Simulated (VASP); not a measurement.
# K3Cd (Imm2) in VASP: single point with PBEsol

Aim: the single point of K3Cd with PBEsol.

Program: VASP 6.6.1. These are calculated values, not measurements. Logs are shortened: lines on timing, memory, paths and dates and some standing lists are left out, and cuts for length are marked.

**1. The cell of the first run**

It takes space group Imm2 (No. 44, orthorhombic). Conventional cell: a = 6.738 Å, b = 9.978 Å, c = 6.569 Å, α = 90.00°, β = 90.00°, γ = 90.00°. K (site symmetry m) has 4 Cd at 4.02 to 4.23 Å and 10 K at 4.13 to 5.10 Å within 5.3 Å. Within 5.4 Å of K (site symmetry mm2) lie 8 K at 4.13 to 4.18 Å and 6 Cd at 4.62 to 4.99 Å. Within 5.3 Å of Cd (site symmetry mm2) lie 14 K at 4.02 to 4.99 Å.

**2. Single point, PBEsol (strained)**

Contents of INCAR:

```
PREC = Accurate ; ENCUT = 520
EDIFF = 1E-7 ; ISMEAR = 0
SIGMA = 0.1 ; LREAL = False
LASPH = True ; NELM = 100
ALGO = Normal ; ISIF = 2
LWAVE = False ; LCHARG = False
GGA = PS ; NBANDS = 28
```

Contents of KPOINTS:

```
regular mesh
0
Gamma
  8 8 8
```

Contents of POSCAR:

```
K3Cd
1.0
   -3.3692316899      3.2846592559      4.9890364236
    3.3692316899     -3.2846592559      4.9890364236
    3.3692316899      3.2846592559     -4.9890364236
K Cd
3 1
Direct
    0.7465914998      0.2442416518      0.5023498480
    0.2581081962      0.7557583482      0.5023498480
    0.5071667038      0.5000000000      0.0071667038
   -0.0118663998      0.0000000000     -0.0118663998
```

Potentials or basis: VASP PAW PBE potentials, release 64 (K_sv, Cd).

Run with:

```console
$ cat potpaw_PBE.64/K_sv/POTCAR potpaw_PBE.64/Cd/POTCAR > POTCAR
$ mpirun -np 1 vasp_std > vasp.out
```

OUTCAR:

```text
PREC = Accurate
   ENCUT = 520
   EDIFF = 1E-7
   ISMEAR = 0
   LREAL = False
   LASPH = True
   NELM = 100
   ISIF = 2
   GGA = PS

 ion  position               nearest neighbor table
   1  0.747  0.244  0.502-
   2  0.258  0.756  0.502-
   3  0.507  0.500  0.007-
   4  0.988  0.000  0.988-

  LATTYP: Found a body centered orthorhombic cell.
 ALAT       =     6.5693185118
 B/A-ratio  =     1.0257477039
 C/A-ratio  =     1.5188900994

  Lattice vectors:

 A1 = (   3.3692316899,  -3.2846592559,  -4.9890364236)
 A2 = (  -3.3692316899,   3.2846592559,  -4.9890364236)
 A3 = (   3.3692316899,   3.2846592559,   4.9890364236)

Analysis of symmetry for initial positions (statically):
=====================================================================
 Subroutine PRICEL returns:
 Original cell was already a primitive cell.

 Routine SETGRP: Setting up the symmetry group for a
 body centered orthorhombic supercell.

 Subroutine GETGRP returns: Found  4 space group operations
 (whereof  4 operations were pure point group operations)
 out of a pool of  8 trial point group operations.

The static configuration has the point symmetry C_2v.

Analysis of symmetry for dynamics (positions and initial velocities):
=====================================================================
 Subroutine PRICEL returns:
 Original cell was already a primitive cell.

 Routine SETGRP: Setting up the symmetry group for a
 body centered orthorhombic supercell.

 Subroutine GETGRP returns: Found  4 space group operations
 (whereof  4 operations were pure point group operations)
 out of a pool of  8 trial point group operations.

The dynamic configuration has the point symmetry C_2v.

 Subroutine INISYM returns: Found  4 space group operations
 (whereof  4 operations are pure point group operations),
 and found     1 'primitive' translations

----------------------------------------------------------------------------------------

                                     Primitive cell

  volume of cell :     220.8502

  direct lattice vectors                    reciprocal lattice vectors
[... 84 lines left out ...]
   ICHARG =      2    charge: 1-file 2-atom 10-const
   ISPIN  =      1    spin polarized calculation?
   LNONCOLLINEAR =      F non collinear calculations
   LSORBIT =      F    spin-orbit coupling
   LASPH  =      T    aspherical Exc in radial PAW
   ENCUT  =  520.0 eV  38.22 Ry    6.18 a.u.  12.75 12.75 12.75*2*pi/ulx,y,z
   NELM   =    100;   NELMIN=  2; NELMDL= -5     # of ELM steps
   EDIFF  = 0.1E-06   stopping-criterion for ELM
   LREAL  =      F    real-space projection
   EDIFFG = 0.1E-05   stopping-criterion for IOM
   NSW    =      0    number of steps for IOM
   IBRION =     -1    ionic relax: 0-MD 1-quasi-New 2-CG
   NFREE  =      0    steps in history (QN), initial steepest desc. (CG)
   ISIF   =      2    stress and relaxation
   ISYM   =      2    0-nonsym 1-usesym 2-fastsym
   POTIM  = 0.5000    time-step for ionic-motion
   TEBEG  =    0.0;   TEEND  =   0.0 temperature during run
   PSTRESS=    0.0 pullay stress
   NELECT =      39.0000    total number of electrons
   NUPDOWN=      -1.0000    fix difference up-down
   EMIN   =  10.00;   EMAX   =-10.00  energy-range for DOS
   EFERMI =   0.00;   METHOD = LEGACY
   ISMEAR =     0;   SIGMA  =   0.10  broadening in eV -4-tet -1-fermi 0-gaus
   EFERMI_NEDOS =   21; number of points for ismear=-14 and -15
   IALGO  =     38    algorithm
   IMIX   =      4    mixing-type and parameters
     AMIX     =   0.40;   BMIX     =  1.00
     AMIX_MAG =   1.60;   BMIX_MAG =  1.00
  volume/ion in A,a.u.               =      55.21       372.59
  Fermi-wavevector in a.u.,A,eV,Ry     =   0.918467  1.735652 11.477635  0.843582
  Thomas-Fermi vector in A             =   2.043552
   LORBIT       =      0    0 simple, 1 ext, 2 COOP (PROOUT), +10 PAW based schemes
   GGA     = PS    functional components
   LHFCALC =     F    Hartree Fock is set to
   AEXX    =    0.0000 exact exchange contribution
   IVDW    =     0    specifies the selected vdW correction
   LEPSILON=     F    determine dielectric tensor
   LRPA    =     F    only Hartree local field effects (RPA)
 non-spin polarized calculation
 Gauss-broadening in eV      SIGMA  =   0.10
  energy-cutoff  :      520.00
  volume of cell :      220.85
 maximum number of plane-waves:      5978
 NGX is ok and might be reduce to    54
   NGX = 25   NGY = 25   NGZ = 25

 number of electron      38.9999998 magnetization

 Free energy of the ion-electron system (eV)
  ---------------------------------------------------
  ext. energy  EPLUGINS =         0.00000000
  ---------------------------------------------------
  free energy    TOTEN  =        -4.25077605 eV

  energy without entropy =       -4.23616463  energy(sigma->0) =       -4.24347034

 E-fermi :   0.1806     XC(G=0):  -6.5626

 val. band max:        0.1770871621   @ k =  -0.3750  -0.2500   0.1250
 cond. band min:       0.1812658488   @ k =   0.2500   0.1250   0.1250
 fundamental gap:      0.0041786867
 Fermi energy:         0.1805758264

 k-point     1 :       0.0000    0.0000    0.0000
  band No.  band energies     occupation
      1     -31.9013      2.00000
      2     -31.5962      2.00000
      3     -31.5933      2.00000
      4     -15.4649      2.00000
      5     -15.4527      2.00000
      6     -15.4511      2.00000
[... 733 lines left out ...]
     27       3.4534      0.00000
     28       3.7217      0.00000

 [... further k-points ...]

------------------------ aborting loop because EDIFF is reached ----------------------------------------

  FORCE on cell =-STRESS in cart. coord.  units (eV):
  Direction    XX          YY          ZZ          XY          YZ          ZX
  --------------------------------------------------------------------------------------
  -------------------------------------------------------------------------------------
  Total       -0.8471404     -0.8420672     -0.8257795      0.0000000      0.0000000      0.0000000
  in kB       -6.1456540     -6.1088503     -5.9906892      0.0000000      0.0000000      0.0000000
  external PRESSURE =      -6.0817312 kB  Pullay stress =       0.0000000 kB

 VOLUME and BASIS-vectors are now :
 -----------------------------------------------------------------------------
  energy-cutoff  :      520.00
  volume of cell :      220.85
      direct lattice vectors                 reciprocal lattice vectors
    -3.369231690  3.284659256  4.989036424     0.000000000  0.152222791  0.100219753
     3.369231690 -3.284659256  4.989036424     0.148401786  0.000000000  0.100219753
     3.369231690  3.284659256 -4.989036424     0.148401786  0.152222791  0.000000000

 POSITION                                       TOTAL-FORCE (eV/Angst)
 -----------------------------------------------------------------------------------
      0.00000      3.30010      2.43706         0.000000     -0.003965      0.011925
      3.36923      0.01544      2.55198        -0.000000     -0.003965     -0.011925
      0.00000      0.04708      4.98904         0.000000     -0.007273     -0.000000
      0.00000      6.49136      0.00000         0.000000      0.015204     -0.000000
 -----------------------------------------------------------------------------------
    total drift:                                0.000000     -0.000149      0.000000

  FREE ENERGIE OF THE ION-ELECTRON SYSTEM (eV)
  ---------------------------------------------------
  free  energy   TOTEN  =        -4.2507760525 eV

  energy  without entropy=       -4.2361646269  energy(sigma->0) =       -4.24347034
```

stdout:

```text
POSCAR found type information on POSCAR K Cd
 POSCAR found :  2 types and       4 ions
 scaLAPACK will be used
 -----------------------------------------------------------------------------
|                                                                             |
|                                                                             |
|     You enforced a specific xc type in the INCAR file but a different       |
|     I HOPE YOU KNOW WHAT YOU ARE DOING!                                     |
|                                                                             |
 -----------------------------------------------------------------------------

 LDA part: xc-table for (Slater+PW92), standard interpolation
 POSCAR, INCAR and KPOINTS ok, starting setup
 FFT: planning ... GRIDC
 FFT: planning ... GRID_SOFT
 FFT: planning ... GRID
 WAVECAR not read
 entering main loop
```

Wall time 17 min (1 thread of Intel Xeon Platinum 8259CL at 2.50GHz (Skylake/Cascade Lake), shared host); peak memory 0.72 GiB.

Results:

- Free energy: -4.2508 eV
- Pressure: -0.6 GPa
- Largest force: 0.015 eV/Å
- Band gap on the k mesh: zero (an odd number of electrons rules out a gap without spin polarisation)

Forces on the atoms (eV/Å):
```
K    0.000 -0.004  0.012
K    0.000 -0.004 -0.012
K    0.000 -0.007  0.000
Cd   0.000  0.015  0.000
```

Levels at points of the mesh, in eV from the Fermi level:
| k point | band 15 | band 16 | band 17 | band 18 | band 19 | band 20 | band 21 | band 22 | band 23 | band 24 |
| --- | --- | --- | --- | --- | --- | --- | --- | --- | --- | --- |
| (0.00, 0.00, 0.00) | -8.55 | -8.55 | -8.54 | -3.76 | 0.44 | 0.85 | 0.85 | 0.92 | 2.03 | 2.18 |
| (0.50, 0.00, 0.00) | -8.55 | -8.55 | -8.54 | -3.22 | -1.27 | 0.62 | 0.71 | 1.17 | 1.89 | 2.03 |
| (0.00, 0.50, 0.00) | -8.55 | -8.55 | -8.54 | -3.25 | -1.29 | 0.60 | 0.78 | 1.21 | 1.92 | 2.12 |
| (0.50, 0.50, 0.00) | -8.55 | -8.55 | -8.54 | -3.10 | -0.90 | 0.24 | 0.35 | 0.38 | 0.94 | 3.22 |
| (0.50, 0.50, 0.50) | -8.55 | -8.54 | -8.54 | -3.15 | -1.05 | 0.27 | 0.45 | 0.56 | 1.09 | 3.22 |

Caveat: the cell differs from its parent crystal (strained); the PAW data sets were made with another functional, which shifts forces and pressure a little.
